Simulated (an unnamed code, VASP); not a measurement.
# BP: VASP beside the unnamed code, part 3 of 3

Aim: how closely do two programs agree when they are given the same cell, functional and k mesh? The cell is taken from a series of runs on this material, whose earlier steps may have relaxed, scaled, displaced or heated it; both programs get it as it stands.

VASP 6.6.1 and the unnamed code.

So far: The starting structure; the unnamed code: zone-centre phonons, PBE, pair 1; VASP: zone-centre phonons, PBE, pair 1; Differences.

## (5) VASP: zone-centre phonons, PBE, pair 2

Level of this step: PBE; plane waves and PAW (B, P) (VASP).

Second derivatives magnify differences that forces hide, and they need a tight electronic threshold. The cell compared in this pair holds 22.27 Å³, against 21.86 Å³ for the pair before.

Input file INCAR:

```
SYSTEM = BP
PREC = Accurate
ENCUT = 500
EDIFF = 1E-08
NELM = 120
ISMEAR = 0
SIGMA = 0.01
LREAL = .FALSE.
ALGO = Normal
GGA = PE
NBANDS = 10
LORBIT = 11
LWAVE = .FALSE.
LCHARG = .FALSE.
ISIF = 2
IBRION = 8
LEPSILON = .TRUE.
LASPH = .TRUE.
GGA_COMPAT = .FALSE.
EFERMI = MIDGAP
KPAR = 2
```

Input file POSCAR:

```
BP
1.0
    0.0548969830      2.2607792860      2.2607792860
    2.2607792860      0.0548969830      2.2607792860
    2.2607792860      2.2607792860      0.0548969830
B P
1 1
Direct
    0.9988618789      0.9988618789      0.9988618789
    0.7511381211      0.7511381211      0.7511381211
```

Input file KPOINTS:

```
Automatic mesh
0
Gamma
12 12 12
0 0 0
```

The projector-augmented-wave data sets are B and P (PBE family, release 64).

The run is started by

```sh
$ mpirun -np 2 vasp_std
```

Numbers of over 12 decimals in the logs are rounded to 6 here.

The log of the run:

```text
[... set-up lines as in an earlier step ...]
 entering main loop
       N       E                     dE             d eps       ncg     rms          rms(c)
DAV:   1     0.884377205728E+01    0.88438E+01   -0.40187E+03  3788   0.705E+02
DAV:   2    -0.131333736282E+02   -0.21977E+02   -0.20812E+02  5294   0.110E+02
DAV:   3    -0.136850653068E+02   -0.55169E+00   -0.55060E+00  4674   0.161E+01
DAV:   4    -0.136871880538E+02   -0.21227E-02   -0.21224E-02  4614   0.114E+00
[...]
DAV:  13    -0.128698310015E+02    0.26731E-07   -0.11153E-07  4962   0.238E-03    0.331E-03
DAV:  14    -0.128698310677E+02   -0.66104E-07   -0.16314E-08  3948   0.912E-04    0.284E-04
DAV:  15    -0.128698310730E+02   -0.53799E-08   -0.11927E-09  2088   0.252E-04
   1 F= -.12869831E+02 E0= -.12869831E+02  d E =0.000000E+00
 Linear response reoptimize wavefunctions to high precision
DAV:   1    -0.128698310741E+02   -0.10618E-08   -0.26229E-10  2594   0.104E-04
DAV:   2    -0.128698310741E+02    0.31832E-11   -0.92313E-12  1994   0.246E-05
 Linear response G [H, r] |phi>, progress :
  Direction:   1
[...]
RMM:  11    -0.433626115416E-01    0.27958E-08    0.11165E-08 15947   0.469E-06    0.774E-07
 first order change of Fermi-energy  -0.23407E+01
 force on displaced ion       1 direction 1 : -20.913   0.577   0.577
 Born effective charge ion    1 direction 1 :  -0.652   0.023   0.023
 Linear response progress:
  Degree of freedom:   2/  2
       N       E                     dE             d eps       ncg     rms          rms(c)
RMM:   1    -0.433917453357E-01   -0.43392E-01    0.15004E-03 22426   0.142E+00
RMM:   2    -0.405042673613E-01    0.28875E-02   -0.31999E-04 14755   0.219E-01    0.151E-01
RMM:   3    -0.405921045835E-01   -0.87837E-04    0.45186E-05 15704   0.388E-02    0.863E-02
RMM:   4    -0.408974017538E-01   -0.30530E-03   -0.16144E-05 15536   0.395E-02    0.937E-03
[...]
RMM:   9    -0.408583930967E-01   -0.39778E-07    0.15277E-08 17002   0.432E-05    0.433E-05
RMM:  10    -0.408583442145E-01    0.48882E-07    0.22845E-08 16988   0.112E-05    0.824E-06
RMM:  11    -0.408583482566E-01   -0.40421E-08    0.56300E-08 15677   0.500E-06    0.473E-07
 first order change of Fermi-energy   0.23411E+01
 force on displaced ion       2 direction 1 : -20.914   0.577   0.577
 Born effective charge ion    2 direction 1 :   0.648  -0.022  -0.022
 Born effective charges drift removed
 Linear response finished
```

Parts of OUTCAR (step 5):

```text
  Total        1.3506465      1.3506465      1.3506465     -0.6943234     -0.6943234     -0.6943234
  in kB       97.1758517     97.1758517     97.1758517    -49.9549405    -49.9549405    -49.9549405
  external PRESSURE =      97.1758517 kB  Pullay stress =       0.0000000 kB

 POSITION                                       TOTAL-FORCE (eV/Angst)
 -----------------------------------------------------------------------------------
      4.57125      4.57125      4.57125         0.001406      0.001406      0.001406
      3.43755      3.43755      3.43755        -0.001406     -0.001406     -0.001406
 -----------------------------------------------------------------------------------
    total drift:                                0.000000      0.000000      0.000000

 MACROSCOPIC STATIC DIELECTRIC TENSOR (including local field effects in DFT)
 ------------------------------------------------------
           9.244303     0.122594     0.122594
           0.122594     9.244303     0.122594
           0.122594     0.122594     9.244303
 ------------------------------------------------------

 MACROSCOPIC STATIC DIELECTRIC TENSOR IONIC CONTRIBUTION
 ------------------------------------------------------
           0.164185    -0.007194    -0.007194
          -0.007194     0.164185    -0.007194
          -0.007194    -0.007194     0.164185
 ------------------------------------------------------

[... 1 part as in an earlier step ...]

[... 1 further part left out ...]
```

## (6) the unnamed code: zone-centre phonons, PBE, pair 2

The same cell, functional and mesh now go to the unnamed code, which takes its cutoff from its data sets.

The cell is taken from a series of runs on this material, whose earlier steps may have relaxed, scaled, displaced or heated it; both programs get it as it stands.

Input file input.yaml:

```yaml
crystal:
  lattice:
    - [0.054896983, 2.260779286, 2.260779286]
    - [2.260779286, 0.054896983, 2.260779286]
    - [2.260779286, 2.260779286, 0.054896983]
  atoms:
    - { symbol: B, position: [-0.0011381211, -0.0011381211, -0.0011381211] }
    - { symbol: P, position: [0.7511381211, 0.7511381211, 0.7511381211] }
kpoints:
  mp_grid: { grid: [12, 12, 12] }
hamiltonian:
  xc: pbe
  pseudopotentials: { kind: paw, paw: { folder: soft_1 } }
scf:
  occupations: { method: fixed }
output:
  eigenvalues: true
phonons:
  method: dfpt
  dielectric: true
  rigid_motions: translations
```

The run is started by

```sh
$ dft run input.yaml --threads 4 --pin off --max-ram 10240MiB --backend cpu --events-out ev --progress --plain --runs-dir out
```

The log of the run:

```text
[...]
Crystal: 2 atoms, lattice volume = 22.269 Å³
Basis set: ecut = 420 eV, 423 PW (Γ), exchange–correlation on 48×48×48 points (8 copies of the dense FFT grid, shifted against one another)
Bands: 8, of which v1, the nominal top of the filled ones, is band 4 counted from 1 (3 counted from 0)
Symmetry: 6 space group operations
k-points: 476 of 1728 (irreducible under 2 space group operations, time reversal used)
[...]
optical modes at Γ + LO–TO along q̂ = [1.0000, 0.0000, 0.0000]:
      ω (cm⁻¹)  modes    IR ((D/Å)²/amu)
[...]
optical modes at Γ + LO–TO along q̂ = [0.0000, 1.0000, 0.0000]:
      ω (cm⁻¹)  modes    IR ((D/Å)²/amu)
[...]
861.20      1             1.3780
  optical modes at Γ + LO–TO along q̂ = [0.0000, 0.0000, 1.0000]:
      ω (cm⁻¹)  modes    IR ((D/Å)²/amu)
        822.29      1             1.1237
        855.27      1             1.3803
        861.20      1             1.3780
[key lines of the parts left out:]
SCF converged after 8 iterations
Free energy (F): -912.386069 eV
Fermi energy:    10.041458 eV
```

It took 12 s on 4 threads of Arm Neoverse V2, shared host; peak memory 0.62 GiB.

## (7) Comparison

Both answers:

```tsv
quantity	unnamed code	VASP	difference
ε∞ xx	9.19	9.24	-0.63 %
ε∞ yy	9.19	9.24	-0.63 %
ε∞ zz	9.19	9.24	-0.63 %
Born charge of B1 (mean of the diagonal) (e)	-0.67	-0.65	-0.02
Born charge of P2 (mean of the diagonal) (e)	0.67	0.65	+0.02
optical mode 1 (cm⁻¹)	820.3	818.8	+0.17 %
optical mode 2 to 3 (cm⁻¹)	855.3	853.9	+0.16 %
```

Modes are paired by rising frequency, not by their patterns, so a pair may set unlike modes beside each other; they are those without the splitting of longitudinal modes.

## (8) VASP: zone-centre phonons, PBE, pair 3

Second derivatives magnify differences that forces hide, and they need a tight electronic threshold. The cell compared in this pair holds 22.68 Å³, against 22.27 Å³ for the pair before.

INCAR is that of step 5.

Input file POSCAR:

```
BP
1.0
    0.0364615255      2.2650848832      2.2650848832
    2.2650848832      0.0364615255      2.2650848832
    2.2650848832      2.2650848832      0.0364615255
B P
1 1
Direct
    0.9992755135      0.9992755135      0.9992755135
    0.7507244865      0.7507244865      0.7507244865
```

KPOINTS is that of step 5.

The run is started by

```sh
$ mpirun -np 2 vasp_std
```

The log of the run:

```text
[... set-up lines as in an earlier step ...]
 entering main loop
       N       E                     dE             d eps       ncg     rms          rms(c)
DAV:   1     0.926917609688E+01    0.92692E+01   -0.39662E+03  3796   0.704E+02
DAV:   2    -0.131351618106E+02   -0.22404E+02   -0.21286E+02  5382   0.111E+02
DAV:   3    -0.136762876067E+02   -0.54113E+00   -0.54018E+00  4636   0.160E+01
DAV:   4    -0.136782092685E+02   -0.19217E-02   -0.19214E-02  4672   0.110E+00
[...]
DAV:  13    -0.129045718919E+02    0.40073E-07   -0.92767E-08  4972   0.219E-03    0.364E-03
DAV:  14    -0.129045719613E+02   -0.69413E-07   -0.19352E-08  3994   0.934E-04    0.258E-04
DAV:  15    -0.129045719594E+02    0.19041E-08   -0.14711E-09  2106   0.263E-04
   1 F= -.12904572E+02 E0= -.12904572E+02  d E =0.000000E+00
 Linear response reoptimize wavefunctions to high precision
DAV:   1    -0.129045719607E+02   -0.13183E-08   -0.34677E-10  2598   0.111E-04
DAV:   2    -0.129045719607E+02   -0.19327E-11   -0.12156E-11  1988   0.271E-05
 Linear response G [H, r] |phi>, progress :
  Direction:   1
[...]
RMM:  12    -0.428741749588E-01    0.14785E-08   -0.56331E-08 11916   0.828E-06    0.104E-07
 first order change of Fermi-energy  -0.24355E+01
 force on displaced ion       1 direction 1 : -20.185   0.399   0.399
 Born effective charge ion    1 direction 1 :  -0.593   0.015   0.015
 Linear response progress:
  Degree of freedom:   2/  2
       N       E                     dE             d eps       ncg     rms          rms(c)
RMM:   1    -0.434400024572E-01   -0.43440E-01    0.27430E-03 22399   0.142E+00
RMM:   2    -0.405737777371E-01    0.28662E-02   -0.26292E-04 14742   0.219E-01    0.149E-01
RMM:   3    -0.406593373979E-01   -0.85560E-04    0.44362E-05 15704   0.379E-02    0.853E-02
RMM:   4    -0.409540163904E-01   -0.29468E-03   -0.24667E-05 15526   0.390E-02    0.897E-03
[...]
RMM:  10    -0.409110388462E-01    0.62903E-07    0.28695E-07 17076   0.218E-05    0.725E-06
RMM:  11    -0.409110658305E-01   -0.26984E-07    0.58241E-08 15812   0.148E-05    0.514E-07
RMM:  12    -0.409110702250E-01   -0.43945E-08    0.35015E-08 12485   0.118E-05    0.165E-07
 first order change of Fermi-energy   0.24359E+01
 force on displaced ion       2 direction 1 : -20.187   0.400   0.400
 Born effective charge ion    2 direction 1 :   0.590  -0.015  -0.015
 Born effective charges drift removed
 Linear response finished
```

OUTCAR, selected parts (step 8):

```text
  Total        0.8698052      0.8698052      0.8698052     -0.4527596     -0.4527596     -0.4527596
  in kB       61.4417079     61.4417079     61.4417079    -31.9822473    -31.9822473    -31.9822473
  external PRESSURE =      61.4417079 kB  Pullay stress =       0.0000000 kB

 POSITION                                       TOTAL-FORCE (eV/Angst)
 -----------------------------------------------------------------------------------
      4.56332      4.56332      4.56332         0.000887      0.000887      0.000887
      3.42828      3.42828      3.42828        -0.000887     -0.000887     -0.000887
 -----------------------------------------------------------------------------------
    total drift:                                0.000027      0.000027      0.000027

 MACROSCOPIC STATIC DIELECTRIC TENSOR (including local field effects in DFT)
 ------------------------------------------------------
           9.220796     0.085447     0.085447
           0.085447     9.220796     0.085447
           0.085447     0.085447     9.220796
 ------------------------------------------------------

 MACROSCOPIC STATIC DIELECTRIC TENSOR IONIC CONTRIBUTION
 ------------------------------------------------------
           0.138291    -0.004557    -0.004557
          -0.004557     0.138291    -0.004557
          -0.004557    -0.004557     0.138291
 ------------------------------------------------------

[... 1 part as in an earlier step ...]

[... 1 further part left out ...]
```

## (9) the unnamed code: zone-centre phonons, PBE, pair 3

The same cell, functional and mesh now go to the unnamed code, which takes its cutoff from its data sets.

The cell is taken from a series of runs on this material, whose earlier steps may have relaxed, scaled, displaced or heated it; both programs get it as it stands.

input.yaml, the sections that differ from step 6:

```yaml
crystal:
  lattice:
    - [0.0364615255, 2.2650848832, 2.2650848832]
    - [2.2650848832, 0.0364615255, 2.2650848832]
    - [2.2650848832, 2.2650848832, 0.0364615255]
  atoms:
    - { symbol: B, position: [-0.0007244865, -0.0007244865, -0.0007244865] }
    - { symbol: P, position: [0.7507244865, 0.7507244865, 0.7507244865] }
# kpoints, hamiltonian, scf, output, phonons: as in step 6
```

The run is started by

```sh
$ dft run input.yaml --threads 4 --pin off --max-ram 10240MiB --backend cpu --events-out ev --progress --plain --runs-dir out
```

The log of the run:

```text
[...]
Crystal: 2 atoms, lattice volume = 22.681 Å³
Basis set: ecut = 420 eV, 435 PW (Γ), exchange–correlation on 48×48×48 points (8 copies of the dense FFT grid, shifted against one another)
Bands: 8, of which v1, the nominal top of the filled ones, is band 4 counted from 1 (3 counted from 0)
Symmetry: 6 space group operations
k-points: 476 of 1728 (irreducible under 2 space group operations, time reversal used)
[...]
optical modes at Γ + LO–TO along q̂ = [1.0000, 0.0000, 0.0000]:
      ω (cm⁻¹)  modes    IR ((D/Å)²/amu)
[...]
optical modes at Γ + LO–TO along q̂ = [0.0000, 1.0000, 0.0000]:
      ω (cm⁻¹)  modes    IR ((D/Å)²/amu)
[...]
842.00      1             1.1265
  optical modes at Γ + LO–TO along q̂ = [0.0000, 0.0000, 1.0000]:
      ω (cm⁻¹)  modes    IR ((D/Å)²/amu)
        814.12      1             0.9719
        837.07      1             1.1284
        842.00      1             1.1265
[key lines of the parts left out:]
SCF converged after 8 iterations
Free energy (F): -912.421241 eV
Fermi energy:    9.732084 eV
```

The job ended after 13 s (4 threads of Arm Neoverse V2, shared host; peak memory 0.62 GiB).

## (10) Comparison

Both answers:

```tsv
quantity	unnamed code	VASP	difference
ε∞ xx	9.16	9.22	-0.62 %
ε∞ yy	9.16	9.22	-0.62 %
ε∞ zz	9.16	9.22	-0.62 %
Born charge of B1 (mean of the diagonal) (e)	-0.61	-0.59	-0.02
Born charge of P2 (mean of the diagonal) (e)	0.61	0.59	+0.02
optical mode 1 (cm⁻¹)	812.4	811.1	+0.17 %
optical mode 2 to 3 (cm⁻¹)	837.1	835.8	+0.16 %
```

Modes are paired by rising frequency, not by their patterns, so a pair may set unlike modes beside each other; they are those without the splitting of longitudinal modes.

## (11) What came out

| Property | Result |
| --- | --- |
| r.m.s. difference of the optical zone-centre modes, each program's sorted by frequency (zone-centre phonons, PBE, pair 1) | 1.4 cm⁻¹ |
| difference in ε∞ xx (zone-centre phonons, PBE, pair 1) | -0.6 % |
| r.m.s. difference of the optical zone-centre modes, each program's sorted by frequency (zone-centre phonons, PBE, pair 2) | 1.4 cm⁻¹ |
| difference in ε∞ xx (zone-centre phonons, PBE, pair 2) | -0.6 % |
| r.m.s. difference of the optical zone-centre modes, each program's sorted by frequency (zone-centre phonons, PBE, pair 3) | 1.3 cm⁻¹ |
| difference in ε∞ xx (zone-centre phonons, PBE, pair 3) | -0.6 % |

In words: The r.m.s. difference of the optical zone-centre modes, each program's sorted by frequency is 1.4 cm⁻¹ (zone-centre phonons, PBE, pair 1). Among the rows given in per cent, the largest difference of the zone-centre phonons, PBE, pair 1 pair is in ε∞ xx, -0.6 %. Among the rows given in per cent, the largest difference of the zone-centre phonons, PBE, pair 2 pair is in ε∞ xx, -0.6 %. Among the rows given in per cent, the largest difference of the zone-centre phonons, PBE, pair 3 pair is in ε∞ xx, -0.6 %. 1 further pair of this series is not shown here. Such differences can come from data sets, numerical settings and the points named under the comparisons, not from the functional's error against experiment.

[Lines on the potential files, build, host, timing and source positions are cut from VASP's logs without a mark.]

[Logs are printed without paths, hosts, clocks, repeated set-up lines and the standing remarks that a program may print on its own settings, such as how far it seeks lower states.]

[Hosts, paths, dates, database ids (printed as entryN), source tags and the programs' standing remarks are cut or masked in the printed files.]

[VASP runs that did not converge can be left out without a line of their own.]
